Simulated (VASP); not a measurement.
Here is a VASP 6.6.1 calculation.

Contents of INCAR:

```
PREC     = Accurate       # precision mode
ENCUT    = 520            # plane-wave cutoff, eV
EDIFF    = 1E-7           # SCF threshold, eV
ISMEAR   = -1             # smearing method
SIGMA    = 0.05           # smearing width, eV
LREAL    = F              # projectors in reciprocal space
LASPH    = T              # aspherical terms in the spheres
NELM     = 150            # most SCF steps
ALGO     = Normal         # electronic algorithm
ISIF     = 2              # what is computed and relaxed
LWAVE    = F              # write WAVECAR
LCHARG   = F              # write CHGCAR
ISPIN    = 2              # spin polarisation
MAGMOM   = 0 0 0 0 0 0 3 3 # initial moments
LORBIT   = 11             # projections on sites
LMAXMIX  = 4              # l up to which the mixer works
GGA      = PE             # functional
NBANDS   = 43             # bands
```

KPOINTS

```
Automatic mesh
0
Gamma
  5 5 5
```

The input POSCAR:

```
FeBr3
1.0
    3.2408178615      1.8710870647      6.3174083136
   -3.2408178615      1.8710870647      6.3174083136
    0.0000000000     -3.7421741295      6.3174083136
Br Fe
6 2
Direct
    0.7202100800      0.0765085000      0.4346324900
    0.4346324900      0.7202100800      0.0765085000
    0.0765085000      0.4346324900      0.7202100800
    0.2797899200      0.9234915000      0.5653675100
    0.5653675100      0.2797899200      0.9234915000
    0.9234915000      0.5653675100      0.2797899200
    0.3336993800      0.3336993800      0.3336993800
    0.6663006200      0.6663006200      0.6663006200
```

Potentials or basis: VASP PAW PBE potentials, release 64 (Br, Fe).

Launch:

```console
$ cat potpaw_PBE.64/Br/POTCAR potpaw_PBE.64/Fe/POTCAR > POTCAR
$ mpirun -np 1 vasp_std > vasp.out
```

What does it give for the band gap on the k mesh?

0.20 eV, indirect (least direct gap 0.27 eV).

Estimate the site moments.

Br +0.28; Fe +3.74 μB.

Forces on the atoms (eV/Å):
```
Br   0.003  0.013  0.061
Br  -0.013 -0.004  0.061
Br   0.010 -0.009  0.061
Br  -0.003 -0.013 -0.061
Br   0.013  0.004 -0.061
Br  -0.010  0.009 -0.061
Fe   0.000  0.000  0.006
Fe   0.000  0.000 -0.006
```

Caveat: an odd mesh through Γ misses points on the zone boundary, where band edges often lie.

The PBE single point behind this (8 atoms in its input) took 28 min on one MPI rank of Intel Xeon Platinum 8175M (Skylake/Cascade Lake). The host was shared with other jobs.
